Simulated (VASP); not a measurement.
# Pb2ClO2 (I4/mmm) in VASP: further runs, part 3 of 3

VASP 6.6.1. Earlier steps stand in the parts before.

## Step 4: Single point, PBEsol

This run uses another cell than the first one, of 19.10 Å³/atom.

INCAR reads:

```
SYSTEM = Pb2ClO2
  ALGO = Normal
  EDIFF = 1E-7
  ENCUT = 520
  GGA = PS
  ISIF = 2
  ISMEAR = 0
  LASPH = .TRUE.
  LCHARG = .TRUE.
  LELF = .TRUE.
  LREAL = .FALSE.
  LVHAR = .TRUE.
  LWAVE = .FALSE.
  NBANDS = 32
  NELM = 100
  PREC = Accurate
  SIGMA = 0.1
```

KPOINTS reads:

```
k-points
0
G
  12 12 12
  0 0 0
```

POSCAR reads:

```
Pb2ClO2
1.0
   -1.9669618786      1.9669618786      6.1707345623
    1.9669618786     -1.9669618786      6.1707345623
    1.9669618786      1.9669618786     -6.1707345623
Pb Cl O
2 1 2
Direct
    0.1517461250      0.1517461250      0.0000000000
    0.8482538750      0.8482538750      0.0000000000
    0.5000000000      0.5000000000      0.0000000000
    0.7500000000      0.2500000000      0.5000000000
    0.2500000000      0.7500000000      0.5000000000
```

Potentials or basis: VASP PAW PBE potentials, release 64 (Pb_d, Cl, O).

Started as:

```console
$ cat potpaw_PBE.64/Pb_d/POTCAR potpaw_PBE.64/Cl/POTCAR potpaw_PBE.64/O/POTCAR > POTCAR
$ mpirun -np 1 vasp_std > vasp.out
```

OUTCAR:

```text
SYSTEM = Pb2ClO2
   EDIFF = 1E-7
   ENCUT = 520
   GGA = PS
   ISIF = 2
   ISMEAR = 0
   LASPH = .TRUE.
   LREAL = .FALSE.
   NELM = 100
   PREC = Accurate

 ion  position               nearest neighbor table
   1  0.152  0.152  0.000-   4 2.31   5 2.31   4 2.31   5 2.31   3 3.35   3 3.35   3 3.35   3 3.35
                             2 3.69   2 3.69   2 3.69   2 3.69   2 3.75
   2  0.848  0.848  0.000-   4 2.31   5 2.31   4 2.31   5 2.31   3 3.35   3 3.35   3 3.35   3 3.35
                             1 3.69   1 3.69   1 3.69   1 3.69   1 3.75
   3  0.500  0.500  0.000-   1 3.35   1 3.35   1 3.35   2 3.35   2 3.35   2 3.35   1 3.35   2 3.35

   4  0.750  0.250  0.500-   2 2.31   1 2.31   2 2.31   1 2.31
   5  0.250  0.750  0.500-   2 2.31   1 2.31   2 2.31   1 2.31

  LATTYP: Found a body centered tetragonal cell.
 ALAT       =     3.9339237572
 C/A-ratio  =     3.1371907252

  Lattice vectors:

 A1 = (  -1.9669618786,   1.9669618786,   6.1707345623)
 A2 = (   1.9669618786,  -1.9669618786,   6.1707345623)
 A3 = (   1.9669618786,   1.9669618786,  -6.1707345623)

Analysis of symmetry for initial positions (statically):
=====================================================================
 Subroutine PRICEL returns:
 Original cell was already a primitive cell.

 Routine SETGRP: Setting up the symmetry group for a
 body centered tetragonal supercell.

 Subroutine GETGRP returns: Found 16 space group operations
 (whereof 16 operations were pure point group operations)
 out of a pool of 16 trial point group operations.

The static configuration has the point symmetry D_4h.

Analysis of symmetry for dynamics (positions and initial velocities):
=====================================================================
 Subroutine PRICEL returns:
 Original cell was already a primitive cell.

 Routine SETGRP: Setting up the symmetry group for a
 body centered tetragonal supercell.

 Subroutine GETGRP returns: Found 16 space group operations
 (whereof 16 operations were pure point group operations)
 out of a pool of 16 trial point group operations.

The dynamic configuration has the point symmetry D_4h.

 Subroutine INISYM returns: Found 16 space group operations
 (whereof 16 operations are pure point group operations),
 and found     1 'primitive' translations

----------------------------------------------------------------------------------------

                                     Primitive cell

  volume of cell :      95.4968

  direct lattice vectors                    reciprocal lattice vectors
    -1.966961879  1.966961879  6.170734562     0.000000000  0.254199131  0.081027630
     1.966961879 -1.966961879  6.170734562     0.254199131  0.000000000  0.081027630
     1.966961879  1.966961879 -6.170734562     0.254199131  0.254199131  0.000000000

  length of vectors
     6.768740141  6.768740141  6.768740141     0.266800815  0.266800815  0.359491858

  position of ions in fractional coordinates (direct lattice)
     0.151746125  0.151746125  0.000000000
     0.848253875  0.848253875  0.000000000
     0.500000000  0.500000000  0.000000000
     0.750000000  0.250000000  0.500000000
     0.250000000  0.750000000  0.500000000

  ion indices of the primitive-cell ions
[... 24 lines left out ...]

  Shift w.r.t. Gamma in fractional coordinates (k-lattice)
     0.000000000  0.000000000  0.000000000

 Subroutine IBZKPT returns following result:
 ===========================================

 Found    163 irreducible k-points:

 Following reciprocal coordinates:
            Coordinates               Weight
  0.000000  0.000000  0.000000      1.000000
  0.083333  0.000000 -0.000000      8.000000
  0.166667  0.000000  0.000000      8.000000
  0.250000  0.000000  0.000000      8.000000
  0.333333  0.000000  0.000000      8.000000
  0.416667  0.000000 -0.000000      8.000000
[... 16 lines left out ...]
  0.500000  0.166667  0.000000     16.000000
 -0.416667  0.166667 -0.000000     16.000000
 [... further k-points ...]
   k-points           NKPTS =    163   k-points in BZ     NKDIM =    163   number of bands    NBANDS=     32
   number of dos      NEDOS =    301   number of ions     NIONS =      5
   total plane-waves  NPLWV = 125000
   dimension x,y,z NGX =    50 NGY =   50 NGZ =   50
   dimension x,y,z NGXF=   100 NGYF=  100 NGZF=  100
   ions per type =               2   1   2
   NGX,Y,Z   is equivalent  to a cutoff of  12.28, 12.28, 12.28 a.u.
   NGXF,Y,Z  is equivalent  to a cutoff of  24.56, 24.56, 24.56 a.u.
 SYSTEM =  Pb2ClO2
   PREC   = accura    normal or accurate (medium, high low for compatibility)
   ISTART =      0    job   : 0-new  1-cont  2-samecut
   ICHARG =      2    charge: 1-file 2-atom 10-const
   ISPIN  =      1    spin polarized calculation?
   LNONCOLLINEAR =      F non collinear calculations
   LSORBIT =      F    spin-orbit coupling
   LASPH  =      T    aspherical Exc in radial PAW
   ENCUT  =  520.0 eV  38.22 Ry    6.18 a.u.  12.59 12.59 12.59*2*pi/ulx,y,z
   NELM   =    100;   NELMIN=  2; NELMDL= -5     # of ELM steps
   EDIFF  = 0.1E-06   stopping-criterion for ELM
   LREAL  =      F    real-space projection
   EDIFFG = 0.1E-05   stopping-criterion for IOM
   NSW    =      0    number of steps for IOM
   IBRION =     -1    ionic relax: 0-MD 1-quasi-New 2-CG
   NFREE  =      0    steps in history (QN), initial steepest desc. (CG)
   ISIF   =      2    stress and relaxation
   ISYM   =      2    0-nonsym 1-usesym 2-fastsym
   POTIM  = 0.5000    time-step for ionic-motion
   TEBEG  =    0.0;   TEEND  =   0.0 temperature during run
   PSTRESS=    0.0 pullay stress
   NELECT =      47.0000    total number of electrons
   NUPDOWN=      -1.0000    fix difference up-down
   EMIN   =  10.00;   EMAX   =-10.00  energy-range for DOS
   EFERMI =   0.00;   METHOD = LEGACY
   ISMEAR =     0;   SIGMA  =   0.10  broadening in eV -4-tet -1-fermi 0-gaus
   EFERMI_NEDOS =   21; number of points for ismear=-14 and -15
   IALGO  =     38    algorithm
   IMIX   =      4    mixing-type and parameters
     AMIX     =   0.40;   BMIX     =  1.00
     AMIX_MAG =   1.60;   BMIX_MAG =  1.00
  volume/ion in A,a.u.               =      19.10       128.89
  Fermi-wavevector in a.u.,A,eV,Ry     =   1.292542  2.442549 22.730761  1.670664
  Thomas-Fermi vector in A             =   2.424243
   LORBIT       =      0    0 simple, 1 ext, 2 COOP (PROOUT), +10 PAW based schemes
   GGA     = PS    functional components
   LHFCALC =     F    Hartree Fock is set to
   AEXX    =    0.0000 exact exchange contribution
   IVDW    =     0    specifies the selected vdW correction
   LEPSILON=     F    determine dielectric tensor
   LRPA    =     F    only Hartree local field effects (RPA)
 non-spin polarized calculation
 Gauss-broadening in eV      SIGMA  =   0.10
  energy-cutoff  :      520.00
  volume of cell :       95.50
 maximum number of plane-waves:      2607
   NGX = 25   NGY = 25   NGZ = 25

 number of electron      46.9999999 magnetization

 Free energy of the ion-electron system (eV)
  ---------------------------------------------------
  ext. energy  EPLUGINS =         0.00000000
  ---------------------------------------------------
  free energy    TOTEN  =       -25.57155606 eV

  energy without entropy =      -25.56012630  energy(sigma->0) =      -25.56584118

 E-fermi :   4.3462     XC(G=0): -10.3105

 val. band max:        4.3445033158   @ k =  -0.2500  -0.4167   0.0833
 cond. band min:       4.3506926108   @ k =  -0.3333   0.2500   0.0000
 fundamental gap:      0.0061892950
 Fermi energy:         4.3461695793

 k-point     1 :       0.0000    0.0000    0.0000
  band No.  band energies     occupation
      1     -13.7723      2.00000
      2     -13.0891      2.00000
      3     -11.0901      2.00000
      4     -11.0901      2.00000
      5     -11.0773      2.00000
      6     -11.0164      2.00000
[... 829 lines left out ...]
     31      13.5397      0.00000
     32      14.8648      0.00000

 [... further k-points ...]
[... 5 lines left out ...]
  --------------------------------------------------------------------------------------
  -------------------------------------------------------------------------------------
  Total        0.0320188      0.0320188      0.0167195      0.0000000      0.0000000     -0.0000000
  in kB        0.5371892      0.5371892      0.2805085      0.0000000      0.0000000     -0.0000000
  external PRESSURE =       0.4516290 kB  Pullay stress =       0.0000000 kB

 VOLUME and BASIS-vectors are now :
 -----------------------------------------------------------------------------
  energy-cutoff  :      520.00
  volume of cell :       95.50
      direct lattice vectors                 reciprocal lattice vectors
    -1.966961879  1.966961879  6.170734562     0.000000000  0.254199131  0.081027630
     1.966961879 -1.966961879  6.170734562     0.254199131  0.000000000  0.081027630
     1.966961879  1.966961879 -6.170734562     0.254199131  0.254199131  0.000000000

 POSITION                                       TOTAL-FORCE (eV/Angst)
 -----------------------------------------------------------------------------------
      0.00000      0.00000      1.87277        -0.000000     -0.000000     -0.037129
      0.00000      0.00000     10.46870         0.000000      0.000000      0.037129
      0.00000      0.00000      6.17073        -0.000000     -0.000000      0.000000
      0.00000      1.96696      3.08537        -0.000000     -0.000000      0.000000
      1.96696      0.00000      3.08537        -0.000000     -0.000000     -0.000000
 -----------------------------------------------------------------------------------
    total drift:                               -0.000000     -0.000000      0.000000

  FREE ENERGIE OF THE ION-ELECTRON SYSTEM (eV)
  ---------------------------------------------------
  free  energy   TOTEN  =       -25.5715560551 eV

  energy  without entropy=      -25.5601263029  energy(sigma->0) =      -25.56584118
```

OSZICAR:

```text
N       E                     dE             d eps       ncg     rms          rms(c)
DAV:   1     0.564654792906E+03    0.56465E+03   -0.22574E+04 10432   0.167E+03
DAV:   2     0.471497999303E+02   -0.51750E+03   -0.48554E+03 10960   0.464E+02
DAV:   3    -0.257340162021E+02   -0.72884E+02   -0.70704E+02 14128   0.188E+02
DAV:   4    -0.288257153896E+02   -0.30917E+01   -0.30762E+01 11808   0.413E+01
DAV:   5    -0.289392781777E+02   -0.11356E+00   -0.11353E+00 14424   0.805E+00    0.109E+01
DAV:   6    -0.259523400165E+02    0.29869E+01   -0.14669E+01 15216   0.353E+01    0.569E+00
DAV:   7    -0.255839616799E+02    0.36838E+00   -0.21480E+00 12992   0.116E+01    0.264E+00
DAV:   8    -0.255814368364E+02    0.25248E-02   -0.60930E-01 11808   0.419E+00    0.103E+00
DAV:   9    -0.255709741768E+02    0.10463E-01   -0.55123E-02 16064   0.197E+00    0.502E-01
DAV:  10    -0.255715829539E+02   -0.60878E-03   -0.13194E-02 13008   0.951E-01    0.124E-01
DAV:  11    -0.255714824374E+02    0.10052E-03   -0.79449E-04 14264   0.219E-01    0.486E-02
DAV:  12    -0.255715584047E+02   -0.75967E-04   -0.28101E-04 11176   0.987E-02    0.226E-02
DAV:  13    -0.255715562032E+02    0.22015E-05   -0.13077E-05 16520   0.308E-02    0.116E-02
DAV:  14    -0.255715560745E+02    0.12868E-06   -0.30641E-06 11288   0.929E-03    0.168E-03
DAV:  15    -0.255715560551E+02    0.19392E-07   -0.73620E-08  8472   0.231E-03
   1 F= -.25571556E+02 E0= -.25565841E+02  d E =-.114298E-01
```

It took 10 min on 1 thread of AMD EPYC 9R45 (Zen 5), shared host; peak memory 0.62 GiB.

Results:

- Free energy: -25.5716 eV
- Pressure: 0.0 GPa
- Largest force: 0.037 eV/Å
- Band gap on the k mesh: zero (an odd number of electrons rules out a gap without spin polarisation)

Forces on the atoms (eV/Å):
```
Pb   0.000  0.000 -0.037
Pb   0.000  0.000  0.037
Cl   0.000  0.000  0.000
O    0.000  0.000  0.000
O    0.000  0.000  0.000
```

Levels at points of the mesh, in eV from the Fermi level:
```
           k point  band 21  band 22  band 23  band 24  band 25  band 26
(0.00, 0.00, 0.00)    -1.52    -1.25    -1.25     0.44     2.68     5.65
(0.50, 0.00, 0.00)    -1.53    -1.52    -0.36     0.19     4.08     5.63
(0.50, 0.50, 0.00)    -2.00    -0.69    -0.69    -0.68     3.48     4.89
(0.50, 0.50, 0.50)    -1.29    -1.29    -1.07    -0.48     3.26     5.37
```

Caveat: the PAW data sets were made with another functional, which shifts forces and pressure a little; spin-orbit coupling is left out, which moves the levels of the heavy elements; an odd number of electrons without spin polarisation forces a metal; a magnetic or distorted state may lie lower.

## Step 5: Summary

```tsv
cell	gap on the mesh (eV)	pressure (GPa)	largest force (eV/Å)
a = 6.522 Å, angles 145.2, 145.2, 50.0°, 5 atoms, atomic positions A	none	3.1	0.04
a = 6.652 Å, angles 145.8, 145.8, 49.2°, 5 atoms, atomic positions B	none	1.5	0.04
a = 6.769 Å, angles 146.2, 146.2, 48.5°, 5 atoms, atomic positions C	none	0.0	0.04
```

Alike in all rows: task single point; level PBEsol; potentials or basis VASP PAW PBE potentials, release 64 (Pb_d, Cl, O); no spin polarisation; k mesh 12 × 12 × 12; cutoff (eV) 520; smearing gaussian 0.1 eV.

Caveats: the PAW data sets were made with another functional, which shifts forces and pressure a little; spin-orbit coupling is left out, which moves the levels of the heavy elements; an odd number of electrons without spin polarisation forces a metal; a magnetic or distorted state may lie lower; the cell stands under pressure (at least some runs).

Absolute energies hang on the potentials; compare differences alone.
